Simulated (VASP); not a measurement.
# YCo (Cmcm) in VASP: single point with PBEsol

Aim: the single point of YCo with PBEsol.

Program: VASP 6.6.1. These are calculated values, not measurements. Logs are shortened: lines on timing, memory, paths and dates and some standing lists are left out, and cuts for length are marked.

### 1 The cell of the first run

Symmetry: Cmcm, No. 63, orthorhombic system. The conventional cell has a = 3.839 Å, b = 9.683 Å, c = 3.571 Å, α = 90.00°, β = 90.00°, γ = 90.00°. Y (site symmetry m2m) has 7 Co at 2.70 to 2.94 Å and 8 Y at 3.29 to 3.57 Å within 3.6 Å. Within 2.7 Å of Co (site symmetry m2m) lie 2 Co at 2.06 Å and 2 Y at 2.70 Å.

### 2 Single point, PBEsol, collinear spin, ferrimagnetic start (volume scaled by 0.8)

INCAR reads:

```
SYSTEM = YCo
PREC     = Accurate       ! precision mode
ENCUT    = 520            ! plane-wave cutoff, eV
EDIFF    = 1E-6           ! SCF threshold, eV
ISMEAR   = -1             ! smearing method
SIGMA    = 0.03           ! smearing width, eV
LREAL    = .FALSE.        ! projectors in reciprocal space
LASPH    = .TRUE.         ! aspherical terms in the spheres
NELM     = 150            ! most SCF steps
ALGO     = Normal         ! electronic algorithm
ISIF     = 2              ! what is computed and relaxed
LWAVE    = .FALSE.        ! write WAVECAR
LCHARG   = .TRUE.         ! write CHGCAR
ISPIN    = 2              ! spin polarisation
MAGMOM   = -0.6 -0.6 2 2  ! initial moments
LORBIT   = 11             ! projections on sites
LMAXMIX  = 4              ! l up to which the mixer works
GGA      = PS             ! functional
LELF     = .TRUE.         ! ELF
LVHAR    = .TRUE.       
NBANDS   = 32             ! bands
```

KPOINTS reads:

```
Automatic mesh
0
G
  9 9 9
  0 0 0
```

POSCAR reads:

```
YCo
1.0
    1.9192893510     -4.8413317717      0.0000000000
    1.9192893510      4.8413317717      0.0000000000
    0.0000000000      0.0000000000      3.5707818555
Y Co
2 2
Direct
    0.1427775600      0.8572224400      0.7500000000
    0.8572224400      0.1427775600      0.2500000000
    0.4467931400      0.5532068600      0.7500000000
    0.5532068600      0.4467931400      0.2500000000
```

Potentials or basis: VASP PAW PBE potentials, release 64 (Y_sv, Co).

Launch:

```bash
$ cat potpaw_PBE.64/Y_sv/POTCAR potpaw_PBE.64/Co/POTCAR > POTCAR
$ mpirun -np 1 vasp_std > vasp.out
```

OUTCAR:

```text
SYSTEM = YCo
   PREC = Accurate
   ENCUT = 520
   EDIFF = 1E-6
   ISMEAR = -1
   LREAL = .FALSE.
   LASPH = .TRUE.
   NELM = 150
   ISIF = 2
   ISPIN = 2
   LORBIT = 11
   GGA = PS

 ion  position               nearest neighbor table
   1  0.143  0.857  0.750-   3 2.70   3 2.70   4 2.76   4 2.76   4 2.76   4 2.76   3 2.94   2 3.29
                             2 3.29   2 3.34   2 3.34   2 3.34   2 3.34
   2  0.857  0.143  0.250-   4 2.70   4 2.70   3 2.76   3 2.76   3 2.76   3 2.76   4 2.94   1 3.29
                             1 3.29   1 3.34   1 3.34   1 3.34   1 3.34
   3  0.447  0.553  0.750-   4 2.06   4 2.06   1 2.70   1 2.70   2 2.76   2 2.76   2 2.76   2 2.76
                             1 2.94
   4  0.553  0.447  0.250-   3 2.06   3 2.06   2 2.70   2 2.70   1 2.76   1 2.76   1 2.76   1 2.76
                             2 2.94

  LATTYP: Found a base centered orthorhombic cell.
 ALAT       =     3.8385787020
 B/A-ratio  =     2.5224606020
 C/A-ratio  =     0.9302354159

  Lattice vectors:

 A1 = (   1.9192893510,  -4.8413317717,   0.0000000000)
 A2 = (   1.9192893510,   4.8413317717,   0.0000000000)
 A3 = (   0.0000000000,   0.0000000000,   3.5707818555)

Analysis of symmetry for initial positions (statically):
=====================================================================
 Subroutine PRICEL returns:
 Original cell was already a primitive cell.

 Routine SETGRP: Setting up the symmetry group for a
 base centered orthorhombic supercell.

 Subroutine GETGRP returns: Found  8 space group operations
 (whereof  4 operations were pure point group operations)
 out of a pool of  8 trial point group operations.

The static configuration has the point symmetry C_2h.
 The point group associated with its full space group is D_2h.

Analysis of symmetry for dynamics (positions and initial velocities):
=====================================================================
 Subroutine PRICEL returns:
 Original cell was already a primitive cell.

 Routine SETGRP: Setting up the symmetry group for a
 base centered orthorhombic supercell.

 Subroutine GETGRP returns: Found  8 space group operations
 (whereof  4 operations were pure point group operations)
 out of a pool of  8 trial point group operations.

The dynamic configuration has the point symmetry C_2h.
 The point group associated with its full space group is D_2h.

Analysis of structural, dynamic, and magnetic symmetry:
=====================================================================
 Subroutine PRICEL returns:
 Original cell was already a primitive cell.

 Routine SETGRP: Setting up the symmetry group for a
 base centered orthorhombic supercell.

 Subroutine GETGRP returns: Found  8 space group operations
 (whereof  4 operations were pure point group operations)
 out of a pool of  8 trial point group operations.

The overall configuration has the point symmetry C_2h.
 The point group associated with its full space group is D_2h.

 Subroutine INISYM returns: Found  8 space group operations
 (whereof  4 operations are pure point group operations),
 and found     1 'primitive' translations

----------------------------------------------------------------------------------------

                                     Primitive cell

  volume of cell :      66.3588

  direct lattice vectors                    reciprocal lattice vectors
     1.919289351 -4.841331772  0.000000000     0.260513090 -0.103277367  0.000000000
     1.919289351  4.841331772  0.000000000     0.260513090  0.103277367  0.000000000
     0.000000000  0.000000000  3.570781855     0.000000000  0.000000000  0.280050712

  length of vectors
     5.207894482  5.207894482  3.570781855     0.280237908  0.280237908  0.280050712

  position of ions in fractional coordinates (direct lattice)
     0.142777560  0.857222440  0.750000000
     0.857222440  0.142777560  0.250000000
     0.446793140  0.553206860  0.750000000
     0.553206860  0.446793140  0.250000000

  ion indices of the primitive-cell ions
   primitive index   ion index
[... 21 lines left out ...]
     0.031137545  0.031137545  0.031116746

  Shift w.r.t. Gamma in fractional coordinates (k-lattice)
     0.000000000  0.000000000  0.000000000

 Subroutine IBZKPT returns following result:
 ===========================================

 Found    125 irreducible k-points:

 Following reciprocal coordinates:
            Coordinates               Weight
  0.000000  0.000000  0.000000      1.000000
  0.111111 -0.000000  0.000000      4.000000
  0.222222 -0.000000  0.000000      4.000000
  0.333333  0.000000  0.000000      4.000000
  0.444444 -0.000000  0.000000      4.000000
  0.111111  0.111111  0.000000      2.000000
[... 16 lines left out ...]
 -0.333333  0.333333  0.000000      2.000000
  0.444444  0.444444  0.000000      2.000000
 [... further k-points ...]
   k-points           NKPTS =    125   k-points in BZ     NKDIM =    125   number of bands    NBANDS=     32
   number of dos      NEDOS =    301   number of ions     NIONS =      4
   total plane-waves  NPLWV =  44800
   dimension x,y,z NGX =    40 NGY =   40 NGZ =   28
   dimension x,y,z NGXF=    80 NGYF=   80 NGZF=   56
   ions per type =               2   2
   NGX,Y,Z   is equivalent  to a cutoff of  12.77, 12.77, 13.04 a.u.
   NGXF,Y,Z  is equivalent  to a cutoff of  25.54, 25.54, 26.07 a.u.
 SYSTEM =  YCo
   PREC   = accura    normal or accurate (medium, high low for compatibility)
   ISTART =      0    job   : 0-new  1-cont  2-samecut
   ICHARG =      2    charge: 1-file 2-atom 10-const
   ISPIN  =      2    spin polarized calculation?
   LNONCOLLINEAR =      F non collinear calculations
   LSORBIT =      F    spin-orbit coupling
   LASPH  =      T    aspherical Exc in radial PAW
   ENCUT  =  520.0 eV  38.22 Ry    6.18 a.u.   9.68  9.68  6.64*2*pi/ulx,y,z
   NELM   =    150;   NELMIN=  2; NELMDL= -5     # of ELM steps
   EDIFF  = 0.1E-05   stopping-criterion for ELM
   LREAL  =      F    real-space projection
   EDIFFG = 0.1E-04   stopping-criterion for IOM
   NSW    =      0    number of steps for IOM
   IBRION =     -1    ionic relax: 0-MD 1-quasi-New 2-CG
   NFREE  =      0    steps in history (QN), initial steepest desc. (CG)
   ISIF   =      2    stress and relaxation
   ISYM   =      2    0-nonsym 1-usesym 2-fastsym
   POTIM  = 0.5000    time-step for ionic-motion
   TEBEG  =    0.0;   TEEND  =   0.0 temperature during run
   PSTRESS=    0.0 pullay stress
   NELECT =      40.0000    total number of electrons
   NUPDOWN=      -1.0000    fix difference up-down
   EMIN   =  10.00;   EMAX   =-10.00  energy-range for DOS
   EFERMI =   0.00;   METHOD = LEGACY
   ISMEAR =    -1;   SIGMA  =   0.03  broadening in eV -4-tet -1-fermi 0-gaus
   EFERMI_NEDOS =   21; number of points for ismear=-14 and -15
   IALGO  =     38    algorithm
   IMIX   =      4    mixing-type and parameters
     AMIX     =   0.40;   BMIX     =  1.00
     AMIX_MAG =   1.60;   BMIX_MAG =  1.00
  volume/ion in A,a.u.               =      16.59       111.95
  Fermi-wavevector in a.u.,A,eV,Ry     =   1.382914  2.613329 26.020491  1.912452
  Thomas-Fermi vector in A             =   2.507561
   LORBIT       =     11    0 simple, 1 ext, 2 COOP (PROOUT), +10 PAW based schemes
   GGA     = PS    functional components
   LHFCALC =     F    Hartree Fock is set to
   AEXX    =    0.0000 exact exchange contribution
   IVDW    =     0    specifies the selected vdW correction
   LEPSILON=     F    determine dielectric tensor
   LRPA    =     F    only Hartree local field effects (RPA)
 spin polarized calculation
  energy-cutoff  :      520.00
  volume of cell :       66.36
 maximum number of plane-waves:      1808
   NGX = 19   NGY = 19   NGZ = 13

 number of electron      40.0000002 magnetization      -0.0018482

 number of electron      40.0000002 magnetization       0.0002219

 Free energy of the ion-electron system (eV)
  ---------------------------------------------------
  ext. energy  EPLUGINS =         0.00000000
  ---------------------------------------------------
  free energy    TOTEN  =       -29.16643462 eV

  energy without entropy =      -29.15796130  energy(sigma->0) =      -29.16219796

 E-fermi :   6.6253     XC(G=0): -11.8828

 val. band max:        6.6243842065   @ k =   0.4444   0.1111   0.4444
 cond. band min:       6.6310127842   @ k =   0.3333   0.2222   0.1111
 fundamental gap:      0.0066285778
 Fermi energy:         6.6253319538

 spin component 1

 k-point     1 :       0.0000    0.0000    0.0000
  band No.  band energies     occupation
      1     -35.0506      1.00000
      2     -34.8732      1.00000
      3     -15.6157      1.00000
      4     -15.1522      1.00000
      5     -15.1483      1.00000
      6     -14.9182      1.00000
[... 829 lines left out ...]
     31      12.8002      0.00000
     32      15.9950      0.00000

 [... further k-points ...]

 spin component 2

 k-point     1 :       0.0000    0.0000    0.0000
  band No.  band energies     occupation
      1     -35.0506      1.00000
      2     -34.8732      1.00000
      3     -15.6157      1.00000
      4     -15.1522      1.00000
      5     -15.1483      1.00000
      6     -14.9182      1.00000
[... 829 lines left out ...]
     31      12.8003      0.00000
     32      15.9957      0.00000

 [... further k-points ...]
[... 5 lines left out ...]
  --------------------------------------------------------------------------------------
  -------------------------------------------------------------------------------------
  Total        7.4406191      8.4608795     11.2410217      0.0000000     -0.0000000      0.0000000
  in kB      179.6474435    204.2807662    271.4049438      0.0000000     -0.0000000      0.0000000
  external PRESSURE =     218.4443845 kB  Pullay stress =       0.0000000 kB

 VOLUME and BASIS-vectors are now :
 -----------------------------------------------------------------------------
  energy-cutoff  :      520.00
  volume of cell :       66.36
      direct lattice vectors                 reciprocal lattice vectors
     1.919289351 -4.841331772  0.000000000     0.260513090 -0.103277367  0.000000000
     1.919289351  4.841331772  0.000000000     0.260513090  0.103277367  0.000000000
     0.000000000  0.000000000  3.570781855     0.000000000  0.000000000  0.280050712

 POSITION                                       TOTAL-FORCE (eV/Angst)
 -----------------------------------------------------------------------------------
      1.91929      3.45886      2.67809         0.000000     -0.952004      0.000000
      1.91929     -3.45886      0.89270         0.000000      0.952004     -0.000000
      1.91929      0.51518      2.67809         0.000000      1.751834     -0.000000
      1.91929     -0.51518      0.89270         0.000000     -1.751834      0.000000
 -----------------------------------------------------------------------------------
    total drift:                               -0.000000     -0.000000     -0.000000

  FREE ENERGIE OF THE ION-ELECTRON SYSTEM (eV)
  ---------------------------------------------------
  free  energy   TOTEN  =       -29.1664346182 eV

  energy  without entropy=      -29.1579612982  energy(sigma->0) =      -29.16219796

 total charge

# of ion       s       p       d       f       tot
--------------------------------------------------
    1        2.312   6.474   1.240   0.056  10.082
    2        2.312   6.474   1.240   0.056  10.082
    3        0.647   0.491   7.514   0.000   8.652
    4        0.647   0.491   7.514   0.000   8.652
--------------------------------------------------
tot          5.918  13.931  17.507   0.112  37.467

 magnetization (x)

# of ion       s       p       d       f       tot
--------------------------------------------------
    1        0.000   0.000  -0.000   0.000   0.000
    2        0.000   0.000  -0.000   0.000   0.000
    3       -0.000  -0.000   0.000   0.000   0.000
    4       -0.000  -0.000   0.000   0.000   0.000
--------------------------------------------------
tot          0.000  -0.000   0.000   0.000   0.000
```

It took 14 min on 1 thread of Intel Xeon 6975P-C, shared host; peak memory 0.54 GiB.

Results:

```
Free energy                                           : -29.1664 eV
Pressure                                              : 21.8 GPa
Largest force                                         : 1.752 eV/Å
Band gap on the k mesh                                : zero (filled and empty bands overlap)
Net moment                                            : 0.00 μB per cell
Valence electrons inside the program's atomic spheres : Y 10.08; Co 8.65
```

Forces on the atoms (eV/Å):
```
Y    0.000 -0.952  0.000
Y    0.000  0.952  0.000
Co   0.000  1.752  0.000
Co   0.000 -1.752  0.000
```

Stress tensor (GPa, compression positive):
```
17.96  0.00  0.00
 0.00 20.43  0.00
 0.00  0.00 27.14
```

Levels at points of the mesh, in eV from the Fermi level:
Spin up:
| k point | band 16 | band 17 | band 18 | band 19 | band 20 | band 21 | band 22 | band 23 | band 24 | band 25 |
| --- | --- | --- | --- | --- | --- | --- | --- | --- | --- | --- |
| (0.00, 0.00, 0.00) | -1.17 | -1.17 | -0.96 | -0.87 | -0.49 | 1.37 | 1.71 | 1.84 | 1.97 | 2.27 |
Spin down:
```tsv
k point	band 18	band 19	band 20	band 21	band 22	band 23
(0.00, 0.00, 0.00)	-0.96	-0.87	-0.49	1.37	1.71	1.84
```

Caveat: the starting moments collapsed, and a magnetic state may lie lower; the PAW data sets were made with another functional, which shifts forces and pressure a little.
